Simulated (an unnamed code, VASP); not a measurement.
## Cross-check of TaSeS between VASP and the unnamed code

One calculation is typed for both programs; each brings its own data sets and cutoff. How far apart do they land? The cell is taken from a series of runs on this material, whose earlier steps may have relaxed, scaled, displaced or heated it; both programs get it as it stands.

Program: the unnamed code. Level of theory: plane waves, with VASP 6.6.1 beside it; single point at LDA and single point at r2SCAN. Results are calculated unless marked as measured.

## 1. The structure

The cell holds 6 atoms: 2 S, 2 Ta and 2 Se. Its edges and angles: a = 3.433 Å, b = 3.433 Å, c = 24.610 Å, α = 90.0°, β = 90.0°, γ = 120.0°. It derives from TaSeS. As first built, before any earlier steps moved the atoms (in the runner's words): kind sheets cut from a layered crystal; sheets 2. Vacuum lies along c.

## 2. The unnamed code: single point, LDA

The unnamed code runs on its default PAW (the set named soft_2) files.

With cell and atoms fixed, the geometry can't cause a difference; cores, projectors, grids and the points listed under the comparison can.

Input file input.yaml:

```yaml
crystal:
  lattice:
    - [3.433327768, 0.0, 0.0]
    - [-1.716663884, 2.973349067, 0.0]
    - [0.0, 0.0, 24.6100817206]
  atoms:
    - { symbol: S, position: [0.333333333, 0.666666667, 0.695246847] }
    - { symbol: S, position: [0.333333333, 0.666666667, 0.435192855] }
    - { symbol: Ta, position: [0.0, 0.0, 0.634160684] }
    - { symbol: Ta, position: [0.0, 0.0, 0.374106692] }
    - { symbol: Se, position: [0.666666667, 0.333333333, 0.564807145] }
    - { symbol: Se, position: [0.666666667, 0.333333333, 0.304753153] }
hamiltonian:
  xc: lda
  pseudopotentials: { kind: paw }
kpoints:
  mp_grid: { grid: [9, 9, 1] }
scf:
  occupations: { method: gaussian, width: 0.05 }
  n_extra_bands: 5
efield:
  axis: 3
  dipole_correction: true
  ramp_width: 0.04
output:
  forces: true
  eigenvalues: true
```

Run with:

```sh
$ dft run input.yaml --threads 4 --pin off --max-ram 9216MiB --backend cpu --events-out ev --progress --plain --runs-dir out
```

Numbers of over 12 decimals in the logs are rounded to 6 here.

Output:

```text
scf.n_extra_bands = 5 over 35 filled bands (N_el = 70.0): the run solves 40 bands
Engine: dft, x86_64-unknown-linux-gnu
Pseudopotentials: kind: paw
Pseudopotential: S, paw, valence charge 6, recommended cutoff 420 eV (normal), S.paw
Pseudopotential: Ta, paw, valence charge 13, recommended cutoff 420 eV (normal), Ta.paw
Pseudopotential: Se, paw, valence charge 16, recommended cutoff 420 eV (normal), Se.paw
Functional definition: SPW92
  exchange = slater_x
  correlation = pw_c
Crystal: 6 atoms, lattice volume = 251.232 Å³
Basis set: ecut = 420 eV, 4871 PW (Γ)
Bands: 40, of which v1, the nominal top of the filled ones, is band 35 counted from 1 (34 counted from 0)
Symmetry: 6 space group operations
Space group: P3m1 (ITA 156), of the structure as read, at distance tolerance 6.3e-5 Å
k-points: 12 of 81 (time reversal used)
Non-local potential: S, projectors of the file, l = 0: 2, l = 1: 2, l = 2: 2
Non-local potential: Ta, projectors of the file, l = 0: 3, l = 1: 2, l = 2: 2, l = 3: 1
Non-local potential: Se, projectors of the file, l = 0: 2, l = 1: 2, l = 2: 3, l = 3: 1
PAW form: soft (Blöchl's): semilocal exchange-correlation on the pseudo side does not see the compensation charge
PAW frozen core: S, regenerated for the run's functional, and the local potential with it (the file was generated under x = pbe(κ = 0.804, μ = 0.219515), c = pbe(β = 0.066725))
PAW frozen core: Ta, regenerated for the run's functional, and the local potential with it (the file was generated under x = pbe(κ = 0.804, μ = 0.219515), c = pbe(β = 0.066725))
PAW frozen core: Se, regenerated for the run's functional, and the local potential with it (the file was generated under x = pbe(κ = 0.804, μ = 0.219515), c = pbe(β = 0.066725))
PAW one-centre angular grid: S, 110 points (default); XC on 64 Gauss nodes
PAW one-centre angular grid: Ta, 590 points (default); XC on 64 Gauss nodes
PAW one-centre angular grid: Se, 590 points (default); XC on 64 Gauss nodes
Initial density: superposition of atomic densities (neutral atoms: chi_scale 0, normalization atom), corrected by the library's trained network
Initial wavefunctions: pseudopotential atomic-orbital guess
Functional: x = slater, c = lda
SCF iter   1: F=—  HF=-31876.244748 eV  |F-HF|=—  |Δ(HF+E_count)|=         —  Δρ=7.83e-3  dr2=3.74e0  ethr=1.77e-3  p=-0.058 e·Å  D=-4.14e-2 V/Å  ΔV_dip=1.02 eV  dr2_dipole=2.04e0  V_vac-E_F(+/−)=5.96/4.95 eV  ⟨swp⟩=7.8  Hψ=1911  notcnv=0
efield: sawtooth ramp at fractional position 0.9800 (placed from the atoms, in the widest stretch of the axis that holds none; the zero of the levels goes with the place), width 0.0400; the density the first Hamiltonian is built on has a dipole p = -0.058 e·Å; the dipole correction subtracts the counter field D = -4.14e-2 V/Å, which shifts the + side's vacuum level by +1.02 eV against the − side's; the planar-averaged density in the ramp window peaks in size at 5.2e-5 e/Å³
preconditioner: auto → LDOS  [metal: Δε(μ)=0.045 eV  Ē_g=7.161 eV  σ=0.050 eV  W_gap=0.46  n_scr=46 (ndim 8)  ℏωp=13.7 eV  f_vac=0.484  D(μ)=5.50/eV (n_scr^D=14)  β→1.0]
SCF iter   2: F=—  HF=-31876.184942 eV  |F-HF|=—  |Δ(HF+E_count)|=   5.98e-2  Δρ=2.72e-3  dr2=2.12e-1  ethr=1.77e-3  p=-0.029 e·Å  D=-2.10e-2 V/Å  ΔV_dip=0.52 eV  dr2_dipole=9.54e-2  V_vac-E_F(+/−)=5.57/5.05 eV  ⟨swp⟩=1.0  Hψ=576  notcnv=0
SCF iter   3: F=—  HF=-31876.177453 eV  |F-HF|=—  |Δ(HF+E_count)|=   7.49e-3  Δρ=1.13e-3  dr2=1.19e-2  ethr=3.02e-4  p=-0.024 e·Å  D=-1.71e-2 V/Å  ΔV_dip=0.42 eV  dr2_dipole=5.79e-3  V_vac-E_F(+/−)=5.43/5.01 eV  ⟨swp⟩=2.2  Hψ=586  notcnv=0  defer=6
SCF iter   4: F=—  HF=-31876.175863 eV  |F-HF|=—  |Δ(HF+E_count)|=   1.59e-3  Δρ=3.44e-4  dr2=1.85e-3  ethr=1.70e-5  p=-0.020 e·Å  D=-1.41e-2 V/Å  ΔV_dip=0.35 eV  dr2_dipole=3.06e-4  V_vac-E_F(+/−)=5.40/5.05 eV  ⟨swp⟩=2.2  Hψ=658  notcnv=0  defer=7
SCF iter   5: F=—  HF=-31876.175747 eV  |F-HF|=—  |Δ(HF+E_count)|=   1.16e-4  Δρ=9.59e-5  dr2=6.82e-5  ethr=2.64e-6  p=-0.020 e·Å  D=-1.44e-2 V/Å  ΔV_dip=0.35 eV  dr2_dipole=4.98e-7  V_vac-E_F(+/−)=5.39/5.04 eV  ⟨swp⟩=2.2  Hψ=616  notcnv=0  defer=7
SCF iter   6: F=—  HF=-31876.175652 eV  |F-HF|=—  |Δ(HF+E_count)|=   9.57e-5  Δρ=2.35e-5  dr2=1.01e-5  ethr=9.74e-8  p=-0.020 e·Å  D=-1.42e-2 V/Å  ΔV_dip=0.35 eV  dr2_dipole=4.81e-6  V_vac-E_F(+/−)=5.39/5.04 eV  ⟨swp⟩=2.6  Hψ=689  notcnv=0  defer=7
SCF iter   7: F=—  HF=-31876.175652 eV  |F-HF|=—  |Δ(HF+E_count)|=   3.92e-7  Δρ=7.52e-6  dr2=8.10e-7  ethr=1.44e-8  p=-0.020 e·Å  D=-1.42e-2 V/Å  ΔV_dip=0.35 eV  dr2_dipole=1.76e-7  V_vac-E_F(+/−)=5.39/5.04 eV  ⟨swp⟩=2.0  Hψ=626  notcnv=0  defer=8
SCF iter   8: F=-31876.175652 eV  HF=-31876.175652 eV  |F-HF|=3.24e-9  |Δ(HF+E_count)|=   7.21e-8  Δρ=1.83e-6  dr2=9.89e-9  ethr=1.43e-10  p=-0.020 e·Å  D=-1.42e-2 V/Å  ΔV_dip=0.35 eV  dr2_dipole=2.88e-9  V_vac-E_F(+/−)=5.39/5.04 eV  ⟨swp⟩=9.3  Hψ=2122  notcnv=0
SCF 1 converged in 8 iterations: F = -31876.175652 eV  dr2 = 9.89e-9
  greatest PAW one-centre occupation: 1.000 electrons in one spin orbital (limit 2), on the Ta atom at site 3 (counted from 0), in its partial waves of l = 0
SCF converged after 8 iterations
Free energy (F): -31876.175652 eV
Harris-Foulkes:  -31876.175652 eV  (|F-HF|=3.24e-9)
Internal energy: -31876.171373 eV  (E = F + TS)
E sigma→0 (E₀):  -31876.173513 eV
Entropy (-TS):   -0.004279 eV (-0.713 meV/atom)
Fermi energy:    2.668337 eV
Dipole field:    D = -0.014135 V/Å  (p = -0.019625 e·Å, saw-weighted, corrected)
Work function:   Φ+ = 5.3901 eV   Φ− = 5.0423 eV
Levels:          The Fermi level and band energies are counted from a zero that moves with the ramp; work functions are not
--- Per-component energies (eV) ---
  E_band       = -1659.670773
  E_kinetic    = 1181.507119
  E_local      = -54980.006778  (includes V_loc(G=0)·N_el)
  E_nonlocal   = -1080.192683
  E_hartree    = 26909.284218
  E_xc         = -832.447337
  E_vxc        = -779.425172  (∫ρ·V_xc dr)
  E_paw        = -21088.690146  (= ΣΔE_a)
  E_vpaw       = 180.306867  (= ΣTr[D̂ρ^β])
  E_aug_tail   = -0.000878  (compensation charges beyond the density's cutoff)
  E_efield     = 0.000139  (sawtooth field / dipole correction)
  E_vefield    = -0.416091  (∫n·V_field dr)
  E_ewald      = 18009.116049
  E_core_change = 5.258925  (= ΣΔE_core)
  E_smearing   = -0.004279  (= −TS)
  E_closure    = 0.000000  (closes the sum)
  Σ components = -31876.175652   (vs F -31876.175652, Δ=0.00e0)
--- Forces (eV/Å), atoms counted from 1 ---
  atom   1  S      0.00000000     0.00000000    -0.79726836
  atom   2  S      0.00000000     0.00000000    -0.66304595
  atom   3  Ta    -0.00000000    -0.00000000     0.03857319
  atom   4  Ta     0.00000000    -0.00000000     0.05871046
  atom   5  Se     0.00000000     0.00000000     0.62300940
  atom   6  Se     0.00000000     0.00000000     0.74072729
  max |Σ_I F_I| component: 7.06e-4 eV/Å
--- Band table (eV; the first three rows and the last of 12) ---
  k-point 0: bands = [... 31 lower, 2.4713, 2.5231, 2.5231, 2.8770, 2.8770, 2.8832, 2.8853, 2.8853, ... 1 higher]
  k-point 1: bands = [... 31 lower, 1.1998, 1.7823, 1.8309, 2.7668, 2.8887, 3.4822, 3.5825, 3.5990, ... 1 higher]
  k-point 2: bands = [... 31 lower, 1.0124, 1.2262, 1.2819, 2.3323, 2.4384, 3.9033, 4.1911, 4.2346, ... 1 higher]
  k-point 11: bands = [... 31 lower, -0.6125, -0.5745, -0.4894, 4.0509, 4.0606, 4.0629, 4.0678, 4.3127, ... 1 higher]
```

Elapsed: 1.9 s, on 4 threads of Intel Xeon Platinum 8375C at 2.90GHz (Ice Lake), shared host; peak memory 0.63 GiB.

In the SCF lines HF is the Harris–Foulkes energy and dr2 the Hartree energy of the density residual, in eV; the loop may stop once dr2 is under the threshold and the program's other checks hold. Hψ counts applications of the Hamiltonian.

## 3. VASP: single point, LDA

The same cell, functional (in two slightly different forms), mesh and smearing now go to VASP, with its own data sets and cutoff.

Lines of VASP's logs that name or quote its potential files are left out.

Input file INCAR:

```
SYSTEM = TaSeS
PREC = Accurate
ENCUT = 400
EDIFF = 1E-06
NELM = 100
ISMEAR = 0
SIGMA = 0.05
LREAL = .FALSE.
ALGO = Normal
GGA = PW92
NBANDS = 29
LASPH = .TRUE.
LORBIT = 11
LWAVE = .FALSE.
LCHARG = .FALSE.
KPAR = 2
ISIF = 0
LDIPOL = .TRUE.
IDIPOL = 3
DIPOL = 0.5 0.5 0.501
LVHAR = .TRUE.
```

Input file POSCAR:

```
TaSeS
1.0
    3.4333277680      0.0000000000      0.0000000000
   -1.7166638840      2.9733490670      0.0000000000
    0.0000000000      0.0000000000     24.6100817206
S Ta Se
2 2 2
Direct
    0.3333333330      0.6666666670      0.6952468470
    0.3333333330      0.6666666670      0.4351928550
    0.0000000000      0.0000000000      0.6341606840
    0.0000000000      0.0000000000      0.3741066920
    0.6666666670      0.3333333330      0.5648071450
    0.6666666670      0.3333333330      0.3047531530
```

Input file KPOINTS:

```
Automatic mesh
0
Gamma
9 9 1
0 0 0
```

The projector-augmented-wave data sets are S, Ta_pv and Se (LDA family, release 64).

Run with:

```sh
$ mpirun -np 2 vasp_std
```

Output:

```text
[banner, memory and clock lines left out]
running    2 mpi-ranks, on    1 nodes
 distrk:  each k-point on    1 cores,    2 groups
 distr:  one band on    1 cores,    1 groups

 POSCAR found type information on POSCAR S TaSe
 POSCAR found :  3 types and       6 ions
|                                                                             |
|               ----> ADVICE to this user running VASP <----                  |
|                                                                             |
|     You enforced a specific xc type in the INCAR file but a different       |
|     [... a line on the potential file left out ...]
|     I HOPE YOU KNOW WHAT YOU ARE DOING!                                     |
|                                                                             |

 LDA part: xc-table for (Slater(with rela. corr.)+PW92), standard interpolation
 POSCAR, INCAR and KPOINTS ok, starting setup
 FFT: planning ... GRIDC
 FFT: planning ... GRID_SOFT
 FFT: planning ... GRID
 WAVECAR not read
 entering main loop
       N       E                     dE             d eps       ncg     rms          rms(c)
DAV:   1     0.290868869742E+03    0.29087E+03   -0.19704E+04   840   0.108E+03
DAV:   2    -0.258706955192E+02   -0.31674E+03   -0.31020E+03   897   0.258E+02
DAV:   3    -0.507483171522E+02   -0.24878E+02   -0.24465E+02   822   0.705E+01
DAV:   4    -0.516632477159E+02   -0.91493E+00   -0.90721E+00   960   0.139E+01
DAV:   5    -0.516866557496E+02   -0.23408E-01   -0.23387E-01   931   0.220E+00    0.231E+01
DAV:   6    -0.490338033050E+02    0.26529E+01   -0.12332E+01   794   0.175E+01    0.119E+01
DAV:   7    -0.491620294835E+02   -0.12823E+00   -0.53618E+00   864   0.846E+00    0.433E+00
DAV:   8    -0.561685878478E+02   -0.70066E+01   -0.50796E+01  1080   0.193E+01    0.104E+01
DAV:   9    -0.486948430925E+02    0.74737E+01   -0.50292E+01   991   0.136E+01    0.171E+00
DAV:  10    -0.486982217681E+02   -0.33787E-02   -0.14716E+00   888   0.434E+00    0.898E-01
DAV:  11    -0.486921187062E+02    0.61031E-02   -0.13510E-01   938   0.153E+00    0.427E-01
DAV:  12    -0.486892298056E+02    0.28889E-02   -0.14825E-02   947   0.536E-01    0.288E-01
DAV:  13    -0.486886245656E+02    0.60524E-03   -0.38766E-03   913   0.261E-01    0.165E-01
DAV:  14    -0.486882925027E+02    0.33206E-03   -0.41939E-03   923   0.244E-01    0.558E-02
[...]
DAV:  21    -0.486888553245E+02   -0.64069E-04   -0.21678E-05   715   0.127E-02    0.808E-03
DAV:  22    -0.486888673625E+02   -0.12038E-04   -0.15680E-06   624   0.675E-03    0.622E-03
DAV:  23    -0.486888824294E+02   -0.15067E-04   -0.37415E-06   760   0.758E-03    0.218E-03
DAV:  24    -0.486888954181E+02   -0.12989E-04   -0.88948E-07   547   0.347E-03    0.244E-03
DAV:  25    -0.486888996164E+02   -0.41983E-05   -0.28207E-07   547   0.201E-03    0.281E-03
DAV:  26    -0.486889122979E+02   -0.12681E-04   -0.38879E-07   555   0.217E-03    0.143E-03
DAV:  27    -0.486889206624E+02   -0.83646E-05   -0.63035E-07   563   0.278E-03    0.971E-04
DAV:  28    -0.486889215646E+02   -0.90215E-06   -0.75031E-08   528   0.135E-03
   1 F= -.48688922E+02 E0= -.48686788E+02  d E =-.426726E-02
```

Parts of OUTCAR (step 3):

```text
ion  position               nearest neighbor table
   1  0.333  0.667  0.695-   3 2.49   3 2.49   3 2.49
   2  0.333  0.667  0.435-   4 2.49   4 2.49   4 2.49
   3  0.000  0.000  0.634-   1 2.49   1 2.49   1 2.49   5 2.62   5 2.62   5 2.62
   4  0.000  0.000  0.374-   2 2.49   2 2.49   2 2.49   6 2.62   6 2.62   6 2.62
   5  0.667  0.333  0.565-   3 2.62   3 2.62   3 2.62
   6  0.667  0.333  0.305-   4 2.62   4 2.62   4 2.62

  LATTYP: Found a hexagonal cell.
 ALAT       =     3.4333277680
 C/A-ratio  =     7.1679965863

 Subroutine GETGRP returns: Found  6 space group operations
 (whereof  6 operations were pure point group operations)

The static configuration has the point symmetry C_3v.

 Found     12 irreducible k-points:

   k-points           NKPTS =     12   k-points in BZ     NKDIM =     12   number of bands    NBANDS=     29

   dimension x,y,z NGX =    24 NGY =   24 NGZ =  162
   dimension x,y,z NGXF=    48 NGYF=   48 NGZF=  324

   ENCUT  =  400.0 eV  29.40 Ry    5.42 a.u.   5.60  5.60 40.13*2*pi/ulx,y,z

   NELECT =      46.0000    total number of electrons

 k-points in reciprocal lattice and weights: Automatic mesh
   0.00000000  0.00000000  0.00000000       0.012
   0.11111111  0.00000000  0.00000000       0.074
   0.22222222  0.00000000  0.00000000       0.074
   0.33333333  0.00000000  0.00000000       0.074
   0.44444444  0.00000000  0.00000000       0.074
   0.11111111  0.11111111  0.00000000       0.074
   0.22222222  0.11111111  0.00000000       0.148
   0.33333333  0.11111111  0.00000000       0.148
   0.44444444  0.11111111  0.00000000       0.074
   0.22222222  0.22222222  0.00000000       0.074
   0.33333333  0.22222222  0.00000000       0.148
   0.33333333  0.33333333  0.00000000       0.025

 dipolmoment           0.000000      0.000000      0.018784 electrons x Angstroem

 average (electrostatic) potential at core
       1 -92.3827       2 -92.4454       3 -44.2976       4 -44.2843       5 -64.6947
       6 -64.6637

 E-fermi :  -0.2241

 k-point     1 :       0.0000    0.0000    0.0000
  band No.  band energies     occupation
    ...
     18      -2.1810      2.00000
     19      -0.4125      2.00000
     20      -0.4125      2.00000
     21      -0.3608      1.99989
     22      -0.3608      1.99989
     23      -0.0200      0.00000
     24      -0.0200      0.00000
     25      -0.0116      0.00000
     26      -0.0115      0.00000
     27      -0.0115      0.00000
    ...

 k-point     2 :       0.1111    0.0000    0.0000
  band No.  band energies     occupation
    ...
     18      -1.9724      2.00000
     19      -1.7495      2.00000
     20      -1.6840      2.00000
     21      -1.1070      2.00000
     22      -1.0586      2.00000
     23      -0.1286      0.00689
     24      -0.0050      0.00000
     25       0.5927      0.00000
     26       0.6910      0.00000
     27       0.7078      0.00000
    ...

 k-point     3 :       0.2222    0.0000    0.0000
  band No.  band energies     occupation
    ...
     20      -1.8697      2.00000
     21      -1.6628      2.00000
     22      -1.6071      2.00000
     23      -0.5626      2.00000
     24      -0.4550      2.00000
     25       1.0137      0.00000
     26       1.2983      0.00000
     27       1.3421      0.00000
     28       1.4305      0.00000
     29       2.9169      0.00000

  energy-cutoff  :      400.00
  volume of cell :      251.23
      direct lattice vectors                 reciprocal lattice vectors
     3.433327768  0.000000000  0.000000000     0.291262608  0.168160545  0.000000000
    -1.716663884  2.973349067  0.000000000     0.000000000  0.336321090  0.000000000
     0.000000000  0.000000000 24.610081721     0.000000000  0.000000000  0.040633754

 POSITION                                       TOTAL-FORCE (eV/Angst)
 -----------------------------------------------------------------------------------
     -0.00000      1.98223     17.11008         0.000000     -0.000000     -0.771200
     -0.00000      1.98223     10.71013        -0.000000     -0.000000     -0.637406
      0.00000      0.00000     15.60675        -0.000000      0.000000      0.066477
      0.00000      0.00000      9.20680        -0.000000      0.000000      0.087762
      1.71666      0.99112     13.89995         0.000000     -0.000000      0.569123
      1.71666      0.99112      7.50000        -0.000000      0.000000      0.685244
 -----------------------------------------------------------------------------------
    total drift:                                0.000001     -0.000001     -0.000623

  FREE ENERGIE OF THE ION-ELECTRON SYSTEM (eV)
  ---------------------------------------------------
  free  energy   TOTEN  =       -48.6889215646 eV

  energy  without entropy=      -48.6846543061  energy(sigma->0) =      -48.68678794

 vacuum level on the upper side and lower side of the slab         5.163         4.830

 total charge
# of ion       s       p       d       tot
------------------------------------------
    1        1.351   2.356   0.000   3.706
    2        1.350   2.353   0.000   3.703
    3        0.298   6.186   2.274   8.758
    4        0.297   6.185   2.278   8.760
    5        1.479   2.342   0.053   3.874
    6        1.477   2.353   0.051   3.882
--------------------------------------------------
tot          6.251  21.776   4.656  32.683

[... 3 further parts left out ...]
```

## 4. Differences

Known differences besides the potentials themselves: the data sets hold 70 valence electrons in the unnamed code (default PAW (the set named soft_2) files) and 46 in VASP; the cutoff is 420 eV in the unnamed code and 400 eV in VASP; VASP's log shows a relativistic correction to its local exchange, the unnamed code's none. Total energies have different zeros and are not compared.

Both answers:

```csv
quantity,unnamed code,VASP,difference
"work function, lower of the two faces (eV)",5.04,5.05,-0.01
"work function, higher of the two faces (eV)",5.39,5.39,0.00
```

Forces (eV/Å; atoms numbered as in POSCAR):

```csv
atom,"unnamed code x, y, z","VASP x, y, z"
S1,"0.000, 0.000, -0.797","0.000, 0.000, -0.771"
S2,"0.000, 0.000, -0.663","0.000, 0.000, -0.637"
Ta3,"0.000, 0.000, 0.039","0.000, 0.000, 0.066"
Ta4,"0.000, 0.000, 0.059","0.000, 0.000, 0.088"
Se5,"0.000, 0.000, 0.623","0.000, 0.000, 0.569"
Se6,"0.000, 0.000, 0.741","0.000, 0.000, 0.685"
```

The forces differ by 22 meV/Å r.m.s., which is 7.0 % of the r.m.s. force of 0.32 eV/Å (both taken over all components).

## 5. Other set-ups

Further runs change the set-up of one program: the unnamed code's method, potentials or start, or VASP's data sets, cutoff or form of LDA. The table gives the unnamed code less VASP for each quantity, since a change that brings one quantity closer may part another.

```csv
run,r.m.s. force difference (meV/Å),"work function, lower of the two faces (eV)","work function, higher of the two faces (eV)"
as above,22,-0.012,0.0030
"VASP with GGA = CA, the Perdew-Zunger form of LDA",27,-0.017,-0.0015
"VASP with the data sets S_GW, Ta_sv_GW and Se_GW, a cutoff of 520 eV and GGA = CA, the Perdew-Zunger form of LDA",21,-0.017,-0.016
"VASP with the data sets S_h, Ta_pv and Se, a cutoff of 650 eV and GGA = CA, the Perdew-Zunger form of LDA",28,-0.017,-0.0081
```

[end of part 1 of 2]

[Lines on the potential files, build, host, timing and source positions are cut from VASP's logs without a mark.]

[Logs are printed without paths, hosts, clocks, repeated set-up lines and the standing remarks that a program may print on its own settings, such as how far it seeks lower states.]

[Hosts, paths, dates, database ids (printed as entryN), source tags and the programs' standing remarks are cut or masked in the printed files.]
